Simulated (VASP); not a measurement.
# MoPt (Pmma) in VASP: further runs, part 2 of 3

VASP 6.6.1. The steps go on from the part before.

### Step 3. Single point, PBEsol

This run uses another cell than the first one, of 15.17 Å³/atom.

File INCAR:

```
SYSTEM = MoPt
  ALGO = Normal
  EDIFF = 1E-6
  ENCUT = 520
  GGA = PS
  ISIF = 2
  ISMEAR = -1
  LASPH = .TRUE.
  LCHARG = .FALSE.
  LREAL = .FALSE.
  LWAVE = .FALSE.
  NBANDS = 32
  NELM = 100
  PREC = Accurate
  SIGMA = 0.1
```

File KPOINTS:

```
k-points
0
G
  5 8 5
  0 0 0
```

File POSCAR:

```
MoPt
1.0
    4.4766100000      0.0000000000      0.0000000000
    0.0000000000      2.7337300000      0.0000000000
    0.0000000000      0.0000000000      4.9584000000
Mo Pt
2 2
Direct
    0.2500000000      0.0000000000      0.1617500000
    0.7500000000      0.0000000000      0.8382500000
    0.2500000000      0.5000000000      0.6627300000
    0.7500000000      0.5000000000      0.3372700000
```

Potentials or basis: VASP PAW PBE potentials, release 64 (Mo_sv, Pt).

Run with:

```sh
$ cat potpaw_PBE.64/Mo_sv/POTCAR potpaw_PBE.64/Pt/POTCAR > POTCAR
$ mpirun -np 1 vasp_std > vasp.out
```

OUTCAR:

```text
SYSTEM = MoPt
   EDIFF = 1E-6
   ENCUT = 520
   GGA = PS
   ISIF = 2
   ISMEAR = -1
   LASPH = .TRUE.
   LREAL = .FALSE.
   NELM = 100
   PREC = Accurate

 ion  position               nearest neighbor table
   1  0.250  0.000  0.162-   2 2.75   2 2.75   4 2.76   4 2.76   4 2.76   4 2.76   3 2.83   3 2.83
                             3 2.84   3 2.84
   2  0.750  0.000  0.838-   1 2.75   1 2.75   3 2.76   3 2.76   3 2.76   3 2.76   4 2.83   4 2.83
                             4 2.84   4 2.84
   3  0.250  0.500  0.663-   4 2.76   4 2.76   2 2.76   2 2.76   2 2.76   2 2.76   1 2.83   1 2.83
                             1 2.84   1 2.84
   4  0.750  0.500  0.337-   3 2.76   3 2.76   1 2.76   1 2.76   1 2.76   1 2.76   2 2.83   2 2.83
                             2 2.84   2 2.84

  LATTYP: Found a simple orthorhombic cell.
 ALAT       =     2.7337300000
 B/A-ratio  =     1.6375465024
 C/A-ratio  =     1.8137855604

  Lattice vectors:

 A1 = (   0.0000000000,  -2.7337300000,   0.0000000000)
 A2 = (   4.4766100000,   0.0000000000,   0.0000000000)
 A3 = (   0.0000000000,   0.0000000000,   4.9584000000)

Analysis of symmetry for initial positions (statically):
=====================================================================
 Subroutine PRICEL returns:
 Original cell was already a primitive cell.

 Routine SETGRP: Setting up the symmetry group for a
 simple orthorhombic supercell.

 Subroutine GETGRP returns: Found  8 space group operations
 (whereof  4 operations were pure point group operations)
 out of a pool of  8 trial point group operations.

The static configuration has the point symmetry C_2h.
 The point group associated with its full space group is D_2h.

Analysis of symmetry for dynamics (positions and initial velocities):
=====================================================================
 Subroutine PRICEL returns:
 Original cell was already a primitive cell.

 Routine SETGRP: Setting up the symmetry group for a
 simple orthorhombic supercell.

 Subroutine GETGRP returns: Found  8 space group operations
 (whereof  4 operations were pure point group operations)
 out of a pool of  8 trial point group operations.

The dynamic configuration has the point symmetry C_2h.
 The point group associated with its full space group is D_2h.

 Subroutine INISYM returns: Found  8 space group operations
 (whereof  4 operations are pure point group operations),
 and found     1 'primitive' translations

----------------------------------------------------------------------------------------

                                     Primitive cell

  volume of cell :      60.6801

  direct lattice vectors                    reciprocal lattice vectors
     4.476610000  0.000000000  0.000000000     0.223383319  0.000000000  0.000000000
     0.000000000  2.733730000  0.000000000     0.000000000  0.365800573  0.000000000
     0.000000000  0.000000000  4.958400000     0.000000000  0.000000000  0.201677961

  length of vectors
     4.476610000  2.733730000  4.958400000     0.223383319  0.365800573  0.201677961

  position of ions in fractional coordinates (direct lattice)
     0.250000000  0.000000000  0.161750000
     0.750000000  0.000000000  0.838250000
     0.250000000  0.500000000  0.662730000
     0.750000000  0.500000000  0.337270000

  ion indices of the primitive-cell ions
   primitive index   ion index
                 1           1
                 2           2
                 3           3
[... 22 lines left out ...]

 Subroutine IBZKPT returns following result:
 ===========================================

 Found     45 irreducible k-points:

 Following reciprocal coordinates:
            Coordinates               Weight
  0.000000  0.000000  0.000000      1.000000
  0.200000  0.000000  0.000000      2.000000
  0.400000  0.000000  0.000000      2.000000
  0.000000  0.125000  0.000000      2.000000
  0.200000  0.125000  0.000000      4.000000
  0.400000  0.125000  0.000000      4.000000
[... 16 lines left out ...]
  0.200000  0.250000  0.200000      8.000000
  0.400000  0.250000  0.200000      8.000000
 [... further k-points ...]
   k-points           NKPTS =     45   k-points in BZ     NKDIM =     45   number of bands    NBANDS=     32
   number of dos      NEDOS =    301   number of ions     NIONS =      4
   total plane-waves  NPLWV =  28800
   dimension x,y,z NGX =    36 NGY =   20 NGZ =   40
   dimension x,y,z NGXF=    72 NGYF=   40 NGZF=   80
   ions per type =               2   2
   NGX,Y,Z   is equivalent  to a cutoff of  13.37, 12.16, 13.41 a.u.
   NGXF,Y,Z  is equivalent  to a cutoff of  26.74, 24.33, 26.82 a.u.
 SYSTEM =  MoPt
   PREC   = accura    normal or accurate (medium, high low for compatibility)
   ISTART =      0    job   : 0-new  1-cont  2-samecut
   ICHARG =      2    charge: 1-file 2-atom 10-const
   ISPIN  =      1    spin polarized calculation?
   LNONCOLLINEAR =      F non collinear calculations
   LSORBIT =      F    spin-orbit coupling
   LASPH  =      T    aspherical Exc in radial PAW
   ENCUT  =  520.0 eV  38.22 Ry    6.18 a.u.   8.32  5.08  9.22*2*pi/ulx,y,z
   NELM   =    100;   NELMIN=  2; NELMDL= -5     # of ELM steps
   EDIFF  = 0.1E-05   stopping-criterion for ELM
   LREAL  =      F    real-space projection
   EDIFFG = 0.1E-04   stopping-criterion for IOM
   NSW    =      0    number of steps for IOM
   IBRION =     -1    ionic relax: 0-MD 1-quasi-New 2-CG
   NFREE  =      0    steps in history (QN), initial steepest desc. (CG)
   ISIF   =      2    stress and relaxation
   ISYM   =      2    0-nonsym 1-usesym 2-fastsym
   POTIM  = 0.5000    time-step for ionic-motion
   TEBEG  =    0.0;   TEEND  =   0.0 temperature during run
   PSTRESS=    0.0 pullay stress
   NELECT =      48.0000    total number of electrons
   NUPDOWN=      -1.0000    fix difference up-down
   EMIN   =  10.00;   EMAX   =-10.00  energy-range for DOS
   EFERMI =   0.00;   METHOD = LEGACY
   ISMEAR =    -1;   SIGMA  =   0.10  broadening in eV -4-tet -1-fermi 0-gaus
   EFERMI_NEDOS =   21; number of points for ismear=-14 and -15
   IALGO  =     38    algorithm
   IMIX   =      4    mixing-type and parameters
     AMIX     =   0.40;   BMIX     =  1.00
     AMIX_MAG =   1.60;   BMIX_MAG =  1.00
  volume/ion in A,a.u.               =      15.17       102.37
  Fermi-wavevector in a.u.,A,eV,Ry     =   1.514048  2.861137 31.189215  2.292343
  Thomas-Fermi vector in A             =   2.623758
   LORBIT       =      0    0 simple, 1 ext, 2 COOP (PROOUT), +10 PAW based schemes
   GGA     = PS    functional components
   LHFCALC =     F    Hartree Fock is set to
   AEXX    =    0.0000 exact exchange contribution
   IVDW    =     0    specifies the selected vdW correction
   LEPSILON=     F    determine dielectric tensor
   LRPA    =     F    only Hartree local field effects (RPA)
 non-spin polarized calculation
  energy-cutoff  :      520.00
  volume of cell :       60.68
 maximum number of plane-waves:      1650
 NGX is ok and might be reduce to    36
   NGX = 17   NGY = 11   NGZ = 19

 number of electron      47.9999998 magnetization

 Free energy of the ion-electron system (eV)
  ---------------------------------------------------
  ext. energy  EPLUGINS =         0.00000000
  ---------------------------------------------------
  free energy    TOTEN  =       -38.93605176 eV

  energy without entropy =      -38.83924762  energy(sigma->0) =      -38.88764969

 E-fermi :  12.2447     XC(G=0): -13.6540

 val. band max:       12.2369491128   @ k =   0.2000   0.2500   0.2000
 cond. band min:      12.2492018170   @ k =   0.0000   0.2500   0.0000
 fundamental gap:      0.0122527042
 Fermi energy:        12.2446854064

 k-point     1 :       0.0000    0.0000    0.0000
  band No.  band energies     occupation
      1     -48.9018      2.00000
      2     -48.7976      2.00000
      3     -23.2164      2.00000
      4     -23.1284      2.00000
      5     -22.8866      2.00000
      6     -22.6603      2.00000
[... 829 lines left out ...]
     31      16.7548      0.00000
     32      17.9112      0.00000

 [... further k-points ...]
[... 5 lines left out ...]
  --------------------------------------------------------------------------------------
  -------------------------------------------------------------------------------------
  Total       -2.0101555     -1.8523564     -2.3861331      0.0000000      0.0000000      0.0000000
  in kB      -53.0754632    -48.9089902    -63.0026495      0.0000000      0.0000000      0.0000000
  external PRESSURE =     -54.9957010 kB  Pullay stress =       0.0000000 kB

 VOLUME and BASIS-vectors are now :
 -----------------------------------------------------------------------------
  energy-cutoff  :      520.00
  volume of cell :       60.68
      direct lattice vectors                 reciprocal lattice vectors
     4.476610000  0.000000000  0.000000000     0.223383319  0.000000000  0.000000000
     0.000000000  2.733730000  0.000000000     0.000000000  0.365800573  0.000000000
     0.000000000  0.000000000  4.958400000     0.000000000  0.000000000  0.201677961

 POSITION                                       TOTAL-FORCE (eV/Angst)
 -----------------------------------------------------------------------------------
      1.11915      0.00000      0.80202        -0.000000     -0.000000      0.061555
      3.35746      0.00000      4.15638        -0.000000     -0.000000     -0.061555
      1.11915      1.36686      3.28608         0.000000      0.000000      0.134686
      3.35746      1.36686      1.67232        -0.000000     -0.000000     -0.134686
 -----------------------------------------------------------------------------------
    total drift:                                0.000000     -0.000000      0.000000

  FREE ENERGIE OF THE ION-ELECTRON SYSTEM (eV)
  ---------------------------------------------------
  free  energy   TOTEN  =       -38.9360517563 eV

  energy  without entropy=      -38.8392476210  energy(sigma->0) =      -38.88764969
```

stdout:

```text
POSCAR found type information on POSCAR MoPt
 POSCAR found :  2 types and       4 ions
 scaLAPACK will be used
 -----------------------------------------------------------------------------
|                                                                             |
|                                                                             |
|     You enforced a specific xc type in the INCAR file but a different       |
|     I HOPE YOU KNOW WHAT YOU ARE DOING!                                     |
|                                                                             |
 -----------------------------------------------------------------------------

 LDA part: xc-table for (Slater+PW92), standard interpolation
 POSCAR, INCAR and KPOINTS ok, starting setup
 FFT: planning ... GRIDC
 FFT: planning ... GRID_SOFT
 FFT: planning ... GRID
 WAVECAR not read
 entering main loop
```

Run time: 1.8 min. Hardware: 1 thread of Intel Xeon 8259CL, shared host; peak memory 0.22 GiB.

Results:

* Free energy: -38.9361 eV
* Pressure: -5.5 GPa
* Largest force: 0.135 eV/Å
* Band gap on the k mesh: zero (bands 24 and 25 overlap by 2.07 eV)

Forces in eV/Å, atoms in the order of the input:
```
Mo   0.000  0.000  0.062
Mo   0.000  0.000 -0.062
Pt   0.000  0.000  0.135
Pt   0.000  0.000 -0.135
```

Caveat: the cell stands under tension; the PAW data sets were made with another functional, which shifts forces and pressure a little; spin-orbit coupling is left out, which moves the levels of the heavy elements.

### Step 4. Single point, PBEsol

This run uses another cell than the first one, of 15.57 Å³/atom.

File INCAR:

```
SYSTEM = MoPt
PREC = Accurate
ENCUT = 520
EDIFF = 1E-6
ISMEAR = -1
SIGMA = 0.1
LREAL = .False.
LASPH = .True.
NELM = 80
ALGO = Normal
ISIF = 2
LWAVE = .False.
LCHARG = .True.
GGA = PS
LELF = .True.
LVHAR = .True.
NBANDS = 32
```

File KPOINTS:

```
regular mesh
0
Gamma
  5 8 5
  0 0 0
```

File POSCAR:

```
MoPt
1.0
    4.5160535302      0.0000000000      0.0000000000
    0.0000000000      2.7578169680      0.0000000000
    0.0000000000      0.0000000000      5.0020885947
Mo Pt
2 2
Direct
    0.2500000000      0.0000000000      0.1617500000
    0.7500000000      0.0000000000      0.8382500000
    0.2500000000      0.5000000000      0.6627300000
    0.7500000000      0.5000000000      0.3372700000
```

Run with:

```sh
$ cat potpaw_PBE.64/Mo_sv/POTCAR potpaw_PBE.64/Pt/POTCAR > POTCAR
$ mpirun -np 1 vasp_std > vasp.out
```

It took 2.2 min on 1 thread of Intel Xeon 8259CL, shared host; peak memory 0.23 GiB.

The run converged. Its results:

| Item | Value |
| --- | --- |
| Free energy | -38.8461 eV |
| Pressure | -12.3 GPa |
| Largest force | 0.147 eV/Å |
| Band gap on the k mesh | zero (bands 24 and 25 overlap by 1.98 eV) |

Forces in eV/Å, atoms in the order of the input:
```
Mo   0.000  0.000  0.055
Mo   0.000  0.000 -0.055
Pt   0.000  0.000  0.147
Pt   0.000  0.000 -0.147
```

Stress tensor (GPa, compression positive):
```
-12.40   0.00   0.00
  0.00 -11.72   0.00
  0.00   0.00 -12.90
```

Levels at points of the mesh, in eV from the Fermi level:
```
           k point  band 21  band 22  band 23  band 24  band 25  band 26  band 27  band 28
(0.00, 0.00, 0.00)    -2.14    -1.73    -1.68    -1.33     0.32     1.56     1.70     1.94
(0.00, 0.50, 0.00)    -1.67    -1.36    -1.05    -0.08     0.93     1.44     1.70     2.57
```

Caveat: the cell stands under tension; the PAW data sets were made with another functional, which shifts forces and pressure a little; spin-orbit coupling is left out, which moves the levels of the heavy elements.

### Step 5. Single point, PBEsol

This run uses another cell than the first one, of 15.98 Å³/atom.

File INCAR:

```
SYSTEM = MoPt
PREC = Accurate
ENCUT = 520
EDIFF = 1E-6
ISMEAR = -1
SIGMA = 0.1
LREAL = .FALSE.
LASPH = .TRUE.
NELM = 60
ALGO = Normal
ISIF = 2
LWAVE = .FALSE.
LCHARG = .FALSE.
GGA = PS
NBANDS = 32
```

File KPOINTS:

```
Automatic mesh
0
G
  5 8 5
  0 0 0
```

File POSCAR:

```
MoPt
1.0
    4.5548198343      0.0000000000      0.0000000000
    0.0000000000      2.7814903745      0.0000000000
    0.0000000000      0.0000000000      5.0450270777
Mo Pt
2 2
Direct
    0.2500000000      0.0000000000      0.1617500000
    0.7500000000      0.0000000000      0.8382500000
    0.2500000000      0.5000000000      0.6627300000
    0.7500000000      0.5000000000      0.3372700000
```

Run with:

```sh
$ cat potpaw_PBE.64/Mo_sv/POTCAR potpaw_PBE.64/Pt/POTCAR > POTCAR
$ mpirun -np 1 vasp_std > vasp.out
```

Wall time 2 min (1 thread of Intel Xeon 8259CL, shared host); peak memory 0.23 GiB.

It converged, with:

* Free energy: -38.6924 eV
* Pressure: -18.2 GPa
* Largest force: 0.159 eV/Å
* Band gap on the k mesh: zero (bands 24 and 25 overlap by 1.89 eV)

Forces in eV/Å, atoms in the order of the input:
```
Mo   0.000  0.000  0.047
Mo   0.000  0.000 -0.047
Pt   0.000  0.000  0.159
Pt   0.000  0.000 -0.159
```

Stress tensor (GPa, compression positive):
```
-18.44   0.00   0.00
  0.00 -17.53   0.00
  0.00   0.00 -18.52
```

Levels at points of the mesh, in eV from the Fermi level:
| k point | band 22 | band 23 | band 24 | band 25 | band 26 | band 27 |
| --- | --- | --- | --- | --- | --- | --- |
| (0.00, 0.00, 0.00) | -1.67 | -1.62 | -1.27 | 0.32 | 1.51 | 1.64 |
| (0.00, 0.50, 0.00) | -1.32 | -1.01 | -0.09 | 0.89 | 1.40 | 1.61 |

Caveat: the cell stands under tension; the PAW data sets were made with another functional, which shifts forces and pressure a little; spin-orbit coupling is left out, which moves the levels of the heavy elements.

(Part 2 of 3 ends here.)
